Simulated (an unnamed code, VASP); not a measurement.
# Cross-check of ScCu between VASP and the unnamed code

One calculation is typed for both programs; each brings its own data sets. How far apart do they land? The cell is taken from a series of runs on this material, whose earlier steps may have relaxed, scaled, displaced or heated it; both programs get it as it stands.

Calculated with the unnamed code; plane waves, with VASP 6.6.1 beside it; PBE.

**1. Set-up**

The structure is cubic, space group Pm-3m (No. 221). The conventional cell has a = 3.256 Å, b = 3.256 Å, c = 3.256 Å, α = 90.00°, β = 90.00°, γ = 90.00°. Nearest to Sc lie 8 Cu at 2.82 Å. Nearest to Cu lie 8 Sc at 2.82 Å. Farther neighbours are not listed.

**2. The unnamed code: single point, PBE**

The unnamed code runs on its default PAW (the set named soft_2) files.

A single point takes one fixed geometry, so differences don't come from the geometry; what else differs is listed under the comparison.

input.yaml reads:

```yaml
crystal:
  lattice:
    - [3.256, 0.0, 0.0]
    - [0.0, 3.256, 0.0]
    - [0.0, 0.0, 3.256]
  atoms:
    - { symbol: Sc, position: [0.5, 0.5, 0.5] }
    - { symbol: Cu, position: [0.0, 0.0, 0.0], spin: 0.082 }
magnetization:
  spin_polarized: true
  initial_magnetization: 0.082
  spin_locking: { lock_magnetization: hard }
kpoints:
  mp_grid: { grid: [7, 7, 7] }
hamiltonian:
  xc: pbe
scf:
  occupations: { method: fermi_dirac, width: 0.1 }
  max_iter: 120
  convergence: { dr2_threshold: 1.0e-08 }
basis:
  ecutwfc: 420.0
```

Launch:

```bash
$ dft run input.yaml --threads 1 --pin off --max-ram 2048MiB --backend cpu --events-out ev --progress --plain --runs-dir out
```

Numbers of over 12 decimals in the logs are rounded to 6 here.

The log of the run:

```text
Engine: dft, x86_64-unknown-linux-gnu
Pseudopotentials: kind: paw
Pseudopotential: Sc, paw, valence charge 11, recommended cutoff 420 eV (normal), Sc.paw
Pseudopotential: Cu, paw, valence charge 19, recommended cutoff 420 eV (normal), Cu.paw
Functional definition: PBE
  parameter kappa = 0.804
  parameter beta = 0.066725
  exchange = pbe_x(kappa = kappa, mu = beta*pi^2/3)
  correlation = pbe_c(beta = beta)
Crystal: 2 atoms, lattice volume = 34.519 Å³
Basis set: ecut = 420 eV, 691 PW (Γ)
Bands: 20, of which v1, the nominal top of the filled ones, is band 15 counted from 1 (14 counted from 0)
Symmetry: 48 space group operations
Space group: Pm-3m (ITA 221), of the structure as read, at distance tolerance 3.3e-5 Å
Magnetic group: BNS 221.92 (UNI 1594), of the structure as read, at distance tolerance 3.3e-5 Å
k-points: 20 of 343
Non-local potential: Sc, projectors of the file, l = 0: 3, l = 1: 2, l = 2: 3, l = 3: 1
Non-local potential: Cu, projectors of the file, l = 0: 3, l = 1: 2, l = 2: 3, l = 3: 1
PAW form: soft (Blöchl's): semilocal exchange-correlation on the pseudo side does not see the compensation charge
PAW one-centre angular grid: Sc, 590 points (default); XC on 64 Gauss nodes
PAW one-centre angular grid: Cu, 590 points (default); XC on 64 Gauss nodes
Initial density: superposition of atomic densities (chi_scale 0.1, normalization cell)
Starting moments: Σ|m| = 0.082 μB on 1 of 2 sites
Initial wavefunctions: pseudopotential atomic-orbital guess
Functional: x = pbe(κ = 0.804, μ = 0.219515), c = pbe(β = 0.066725)
SCF iter   1: F=—  HF=-8764.114267 eV  |F-HF|=—  |Δ(HF+E_count)|=         —  Δρ=1.81e-1 (↑1.81e-1 ↓1.79e-1)  dr2=3.40e1  dr2_m=2.99e-4  M=0.082 μB ∫|m|=0.082 μB  β_m=0.30  ethr=3.10e-3  ⟨swp⟩=3.5  Hψ=2933  notcnv=0
preconditioner: auto → none  [metal: Δε(μ)=0.037 eV  Ē_g=4.190 eV  σ=0.100 eV  W_gap=0.09  n_scr=6 (ndim 8)  ℏωp=23.6 eV  f_vac=0.000  D(μ)=2.41/eV (n_scr^D=26)  sad-step TF]
SCF iter   2: F=—  HF=-8763.371516 eV  |F-HF|=—  |Δ(HF+E_count)|=   7.43e-1  Δρ=8.28e-2 (↑7.21e-2 ↓8.28e-2)  dr2=4.81e0  dr2_m=9.99e-3  M=0.082 μB ∫|m|=0.082 μB  β_m=0.26  ethr=3.10e-3  ⟨swp⟩=3.0  Hψ=2285  notcnv=0
SCF iter   3: F=—  HF=-8761.774073 eV  |F-HF|=—  |Δ(HF+E_count)|=    1.60e0  Δρ=2.44e-2 (↑1.78e-2 ↓2.44e-2)  dr2=4.37e-1  dr2_m=5.13e-3  M=0.082 μB ∫|m|=0.082 μB  β_m=0.38  ethr=3.10e-3  ⟨swp⟩=2.0  Hψ=1920  notcnv=0
SCF iter   4: F=—  HF=-8761.612539 eV  |F-HF|=—  |Δ(HF+E_count)|=   1.62e-1  Δρ=2.14e-2 (↑2.14e-2 ↓1.76e-2)  dr2=4.58e-1  dr2_m=1.17e-3  M=0.082 μB ∫|m|=0.082 μB  β_m=0.35  ethr=1.46e-3  ⟨swp⟩=2.8  Hψ=1848  notcnv=0
SCF iter   5: F=—  HF=-8761.565243 eV  |F-HF|=—  |Δ(HF+E_count)|=   4.73e-2  Δρ=8.46e-3 (↑8.46e-3 ↓5.64e-3)  dr2=6.38e-2  dr2_m=6.98e-4  M=0.082 μB ∫|m|=0.082 μB  β_m=0.66  ethr=1.46e-3  ⟨swp⟩=2.0  Hψ=973  notcnv=0
SCF iter   6: F=—  HF=-8761.560608 eV  |F-HF|=—  |Δ(HF+E_count)|=   4.64e-3  Δρ=4.30e-3 (↑3.26e-3 ↓4.30e-3)  dr2=1.50e-2  dr2_m=8.60e-5  M=0.082 μB ∫|m|=0.082 μB  β_m=0.63  ethr=2.13e-4  ⟨swp⟩=2.0  Hψ=1336  notcnv=0
SCF iter   7: F=—  HF=-8761.560670 eV  |F-HF|=—  |Δ(HF+E_count)|=   6.19e-5  Δρ=3.42e-3 (↑2.87e-3 ↓3.42e-3)  dr2=1.16e-2  dr2_m=2.46e-5  M=0.082 μB ∫|m|=0.082 μB  β_m=0.81  ethr=5.00e-5  ⟨swp⟩=1.0  Hψ=832  notcnv=0
SCF iter   8: F=—  HF=-8761.559768 eV  |F-HF|=—  |Δ(HF+E_count)|=   9.01e-4  Δρ=1.91e-3 (↑1.69e-3 ↓1.91e-3)  dr2=4.03e-3  dr2_m=3.91e-6  M=0.082 μB ∫|m|=0.082 μB  β_m=0.91  ethr=3.88e-5  ⟨swp⟩=1.0  Hψ=800  notcnv=0
SCF iter   9: F=—  HF=-8761.559262 eV  |F-HF|=—  |Δ(HF+E_count)|=   5.06e-4  Δρ=4.56e-4 (↑4.11e-4 ↓4.56e-4)  dr2=2.35e-4  dr2_m=1.63e-7  M=0.082 μB ∫|m|=0.082 μB  β_m=0.95  ethr=1.34e-5  ⟨swp⟩=1.1  Hψ=808  notcnv=0
SCF iter  10: F=—  HF=-8761.559228 eV  |F-HF|=—  |Δ(HF+E_count)|=   3.44e-5  Δρ=2.84e-5 (↑2.74e-5 ↓2.84e-5)  dr2=7.09e-7  dr2_m=2.29e-10  M=0.082 μB ∫|m|=0.082 μB  β_m=0.98  ethr=7.82e-7  ⟨swp⟩=1.5  Hψ=886  notcnv=0
SCF iter  11: F=—  HF=-8761.559233 eV  |F-HF|=—  |Δ(HF+E_count)|=   5.60e-6  Δρ=4.45e-6 (↑4.45e-6 ↓4.37e-6)  dr2=1.87e-8  dr2_m=1.20e-11  M=0.082 μB ∫|m|=0.082 μB  β_m=0.79  ethr=2.36e-9  ⟨swp⟩=2.0  Hψ=1043  notcnv=0
SCF iter  12: F=-8761.559233 eV  HF=-8761.559233 eV  |F-HF|=4.06e-9  |Δ(HF+E_count)|=   3.34e-9  Δρ=2.17e-6 (↑2.05e-6 ↓2.17e-6)  dr2=3.68e-9  dr2_m=6.96e-12  M=0.082 μB ∫|m|=0.082 μB  ethr=3.33e-11  ⟨swp⟩=2.7  Hψ=1626  notcnv=0
SCF 1 converged in 12 iterations: F = -8761.559233 eV  dr2 = 3.68e-9
  greatest PAW one-centre occupation: 1.000 electrons in one spin orbital (limit 2), on the Cu atom at site 1 (counted from 0), in its partial waves of l = 0
SCF converged after 12 iterations
Stability checked in part: among states of this total moment the steps that led to this state did not find it unstable. No probe was made; neither looks for a lower state of another moment (fixed_total_moment; see scf.lower_state_search)
Magnetization: 0.0820 μB (15.0410 up, 14.9590 down)
Absolute magnetization: 0.0821 μB (∫|ρ↑−ρ↓|, with the PAW one-centre terms)
Spin contamination: 0.0000 ħ² per cell (⟨S²⟩ above its minimum at these occupations)
Per-site moments (μB) at R_I (Å): [(0.033692, 1.163159), (0.017753, 1.163159)]
Free energy (F): -8761.559233 eV
Harris-Foulkes:  -8761.559233 eV  (|F-HF|=4.06e-9)
Internal energy: -8761.495756 eV  (E = F + TS)
E sigma→0 (E₀):  -8761.527495 eV
Entropy (-TS):   -0.063477 eV (-31.739 meV/atom)
Fermi energy:    12.633072 (↑ 12.656307, ↓ 12.609836) eV
--- Per-component energies (eV) ---
  E_band       = -579.734276
  E_kinetic    = 560.798682
  E_local      = -5629.052521  (includes V_loc(G=0)·N_el)
  E_nonlocal   = 467.021080
  E_hartree    = 2413.811568
  E_xc         = -194.468369
  E_vxc        = -245.455569  (∫ρ·V_xc dr)
  E_paw        = -2614.323322  (= ΣΔE_a)
  E_vpaw       = -560.663692  (= ΣTr[D̂ρ^β])
  E_aug_tail   = 0.000244  (compensation charges beyond the density's cutoff)
  E_ewald      = -3765.283118
  E_smearing   = -0.063477  (= −TS)
  E_closure    = 0.000000  (closes the sum)
  Σ components = -8761.559233   (vs F -8761.559233, Δ=0.00e0)
```

Wall time 2 s (1 thread of Intel Xeon Platinum 8259CL at 2.50GHz (Skylake/Cascade Lake), shared host); peak memory 0.35 GiB.

**3. VASP: single point, PBE**

The same cell, functional, mesh and smearing now go to VASP, with its own data sets.

Lines of VASP's logs that name or quote its potential files are left out.

INCAR reads:

```
PREC = Accurate
ENCUT = 520
EDIFF = 1E-6
ISMEAR = -1
SIGMA = 0.1
LREAL = F
LASPH = T
NELM = 150
ALGO = Normal
ISIF = 2
LWAVE = F
LCHARG = F
ISPIN = 2
MAGMOM = 0 0.082
LORBIT = 11
NUPDOWN = 0.082
LMAXMIX = 4
GGA = PE
NBANDS = 22
```

POSCAR reads:

```
ScCu
1.0
    3.2560000000      0.0000000000      0.0000000000
    0.0000000000      3.2560000000      0.0000000000
    0.0000000000      0.0000000000      3.2560000000
Sc Cu
1 1
Direct
    0.5000000000      0.5000000000      0.5000000000
    0.0000000000      0.0000000000      0.0000000000
```

KPOINTS reads:

```
regular mesh
0
Gamma
  7 7 7
```

Potentials, in the order of the species: Sc_sv and Cu (PBE family, release 64).

Launch:

```bash
$ mpirun -np 1 vasp_std > vasp.out
```

The log of the run:

```text
[banner, memory and clock lines left out]
POSCAR found type information on POSCAR ScCu
 POSCAR found :  2 types and       2 ions
 LDA part: xc-table for (Slater+PW92), standard interpolation
 POSCAR, INCAR and KPOINTS ok, starting setup
 FFT: planning ... GRIDC
 FFT: planning ... GRID_SOFT
 FFT: planning ... GRID
 WAVECAR not read
 entering main loop
N       E                     dE             d eps       ncg     rms          rms(c)
DAV:   1     0.202819698432E+03    0.20282E+03   -0.10634E+04  1848   0.131E+03
DAV:   2    -0.260125180511E+01   -0.20542E+03   -0.19766E+03  1760   0.335E+02
DAV:   3    -0.123352725816E+02   -0.97340E+01   -0.94750E+01  2074   0.932E+01
DAV:   4    -0.125094171112E+02   -0.17414E+00   -0.17407E+00  2254   0.132E+01
DAV:   5    -0.125118440977E+02   -0.24270E-02   -0.24269E-02  2278   0.138E+00    0.119E+01
DAV:   6    -0.121258302961E+02    0.38601E+00   -0.15546E+01  2138   0.798E+01    0.745E+00
DAV:   7    -0.105806522535E+02    0.15452E+01   -0.42200E+00  2234   0.373E+01    0.154E+00
DAV:   8    -0.105477301253E+02    0.32922E-01   -0.16066E-01  2776   0.343E+00    0.101E+00
DAV:   9    -0.105457438742E+02    0.19863E-02   -0.10941E-01  2342   0.660E+00    0.780E-01
DAV:  10    -0.105335379520E+02    0.12206E-01   -0.34913E-02  2354   0.362E+00    0.531E-02
DAV:  11    -0.105335742160E+02   -0.36264E-04   -0.54812E-04  2254   0.220E-01    0.304E-02
DAV:  12    -0.105335646060E+02    0.96100E-05   -0.24335E-05  2948   0.803E-02    0.105E-02
DAV:  13    -0.105335610477E+02    0.35583E-05   -0.63992E-06  2630   0.365E-02    0.187E-03
DAV:  14    -0.105335617356E+02   -0.68794E-06   -0.10128E-06  1184   0.847E-03
   1 F= -.10533562E+02 E0= -.10501572E+02  d E =-.639794E-01  mag=     0.0820
```

OUTCAR, selected parts (step 3):

```text
 ion  position               nearest neighbor table
   1  0.500  0.500  0.500-   2 2.82   2 2.82   2 2.82   2 2.82   2 2.82   2 2.82   2 2.82   2 2.82

   2  0.000  0.000  0.000-   1 2.82   1 2.82   1 2.82   1 2.82   1 2.82   1 2.82   1 2.82   1 2.82

The overall configuration has the point symmetry O_h .

----------------------------------------------------------------------------------------

  volume of cell :      34.5186

  direct lattice vectors                    reciprocal lattice vectors
     3.256000000  0.000000000  0.000000000     0.307125307  0.000000000  0.000000000
     0.000000000  3.256000000  0.000000000     0.000000000  0.307125307  0.000000000
     0.000000000  0.000000000  3.256000000     0.000000000  0.000000000  0.307125307

 Following reciprocal coordinates:
            Coordinates               Weight
  0.000000  0.000000  0.000000      1.000000
  0.142857  0.000000  0.000000      6.000000
  0.285714  0.000000  0.000000      6.000000
  0.428571  0.000000  0.000000      6.000000
  0.142857  0.142857  0.000000     12.000000
  0.285714  0.142857  0.000000     24.000000
  0.428571  0.142857  0.000000     24.000000
  0.285714  0.285714  0.000000     12.000000
  0.428571  0.285714  0.000000     24.000000
  0.428571  0.428571  0.000000     12.000000
  0.142857  0.142857  0.142857      8.000000
  0.285714  0.142857  0.142857     24.000000
  0.428571  0.142857  0.142857     24.000000
  0.285714  0.285714  0.142857     24.000000
  0.428571  0.285714  0.142857     48.000000
  0.428571  0.428571  0.142857     24.000000
  0.285714  0.285714  0.285714      8.000000
[...]
3     -22.7086      1.00000
      4     -22.7054      1.00000
      5       0.2583      1.00000
      6       2.0237      1.00000
      7       2.0872      1.00000
      8       2.3700      1.00000
      9       2.3937      1.00000
     10       2.4893      1.00000
     11       5.5250      0.40065
     12       6.1149      0.00183
     13       7.1932      0.00000
     14       7.2937      0.00000
     15       8.1671      0.00000
     16      10.5583      0.00000
     17      13.3598      0.00000
     18      13.6123      0.00000
     19      18.6923      0.00000
     20      19.3729      0.00000
     21      20.9093      0.00000
     22      20.9804      0.00000

 k-point    13 :       0.4286    0.1429    0.1429
  band No.  band energies     occupation
      1     -44.1336      1.00000
      2     -22.8882      1.00000
      3     -22.7007      1.00000
      4     -22.6983      1.00000
      5       1.2674      1.00000
      6       2.0293      1.00000
      7       2.1267      1.00000
      8       2.3116      1.00000
      9       2.4533      1.00000
     10       2.8088      1.00000
     11       4.0666      1.00000
     12       6.2470      0.00049
     13       6.6022      0.00001
     14       7.5565      0.00000
     15       8.2992      0.00000
     16       9.8412      0.00000
     17      14.5230      0.00000
     18      14.8928      0.00000
     19      17.1078      0.00000
     20      17.4804      0.00000
     21      20.6869      0.00000
     22      20.8806      0.00000

 k-point    14 :       0.2857    0.2857    0.1429
  band No.  band energies     occupation
      1     -44.1320      1.00000
      2     -22.8042      1.00000
      3     -22.7969      1.00000
      4     -22.6976      1.00000
      5       0.9396      1.00000
      6       2.0211      1.00000
      7       2.2797      1.00000
      8       2.3305      1.00000
      9       2.3533      1.00000
     10       2.4157      1.00000
     11       5.6535      0.15614
     12       5.8670      0.02140
     13       7.0075      0.00000
     14       7.4911      0.00000
     15       7.9146      0.00000
     16      10.8270      0.00000
     17      12.0589      0.00000
     18      14.2167      0.00000
     19      16.7133      0.00000
     20      19.5548      0.00000
     21      19.8421      0.00000
     22      21.1125      0.00000

 k-point    15 :       0.4286    0.2857    0.1429
  band No.  band energies     occupation
      1     -44.1249      1.00000
      2     -22.8744      1.00000
      3     -22.7910      1.00000
      4     -22.6902      1.00000
      5       1.5393      1.00000
      6       1.8856      1.00000
      7       2.2379      1.00000
      8       2.3029      1.00000
      9       2.4034      1.00000
     10       3.0505      1.00000
     11       4.5606      0.99990
     12       5.9613      0.00845
     13       6.8397      0.00000
     14       7.9866      0.00000
     15       8.1505      0.00000
     16       9.9552      0.00000
     17      12.6444      0.00000
     18      14.7365      0.00000
     19      15.1686      0.00000
     20      17.9271      0.00000
     21      19.5315      0.00000
     22      22.2738      0.00000

------------------------ aborting loop because EDIFF is reached ----------------------------------------

  FORCE on cell =-STRESS in cart. coord.  units (eV):
  Direction    XX          YY          ZZ          XY          YZ          ZX
  --------------------------------------------------------------------------------------
  augment   123.74436   123.74436   123.74436     0.00000    -0.00000    -0.00000
  -------------------------------------------------------------------------------------
  Total        0.1813260      0.1813260      0.1813260     -0.0000000      0.0000000      0.0000000
  in kB        8.4162287      8.4162287      8.4162287     -0.0000000      0.0000000      0.0000000
  external PRESSURE =       8.4162287 kB  Pullay stress =       0.0000000 kB

 VOLUME and BASIS-vectors are now :
 -----------------------------------------------------------------------------
  energy-cutoff  :      520.00
  volume of cell :       34.52
      direct lattice vectors                 reciprocal lattice vectors
     3.256000000  0.000000000  0.000000000     0.307125307  0.000000000  0.000000000
     0.000000000  3.256000000  0.000000000     0.000000000  0.307125307  0.000000000
     0.000000000  0.000000000  3.256000000     0.000000000  0.000000000  0.307125307

 POSITION                                       TOTAL-FORCE (eV/Angst)
 -----------------------------------------------------------------------------------
      1.62800      1.62800      1.62800         0.000000      0.000000      0.000000
      0.00000      0.00000      0.00000         0.000000      0.000000      0.000000
 -----------------------------------------------------------------------------------
    total drift:                                0.000000      0.000000     -0.000000

  FREE ENERGIE OF THE ION-ELECTRON SYSTEM (eV)
  ---------------------------------------------------
  free  energy   TOTEN  =       -10.5335617356 eV

  energy  without entropy=      -10.4695823058  energy(sigma->0) =      -10.50157202

 total charge
# of ion       s       p       d       tot
------------------------------------------
    1        2.251   6.148   0.996   9.396
    2        0.532   0.341   9.097   9.970
--------------------------------------------------
tot          2.783   6.489  10.093  19.365

 magnetization (x)
# of ion       s       p       d       tot
------------------------------------------
    1        0.002   0.004   0.032   0.038
    2        0.001   0.007   0.007   0.015
--------------------------------------------------
tot          0.003   0.011   0.039   0.053

[... 5 further parts left out ...]
```

The run ends at a pressure of 0.84 GPa.

**4. Comparison**

Known differences besides the potentials themselves: the data sets hold 30 valence electrons in the unnamed code (on its default PAW (the set named soft_2) files) and 22 in VASP; the cutoff is 420 eV in the unnamed code and 520 eV in VASP. Total energies have different zeros and are not compared.

Compared:

```
                             quantity  unnamed  VASP  difference
total moment, fixed by the input (μB)    0.08  0.08        0.00
```

**5. Outcome**

```json
{
  "difference in total moment, fixed by the input (single point, PBE)": "0 μB"
}
```

**Reading.** The difference in total moment, fixed by the input is 0 μB (single point, PBE). The data sets hold unlike numbers of valence electrons (30 in the unnamed code and 22 in VASP), so part of the differences may come from the potentials. How closely two codes agree says nothing of how well the functional describes the real material.

[Lines on the potential files, build, host, timing and source positions are cut from VASP's logs without a mark.]

[Logs are printed without paths, hosts, clocks, repeated set-up lines and the standing remarks that a program may print on its own settings, such as how far it seeks lower states.]

[Hosts, paths, dates, database ids (printed as entryN), source tags and the programs' standing remarks are cut or masked in the printed files.]

[VASP runs that did not converge can be left out without a line of their own.]
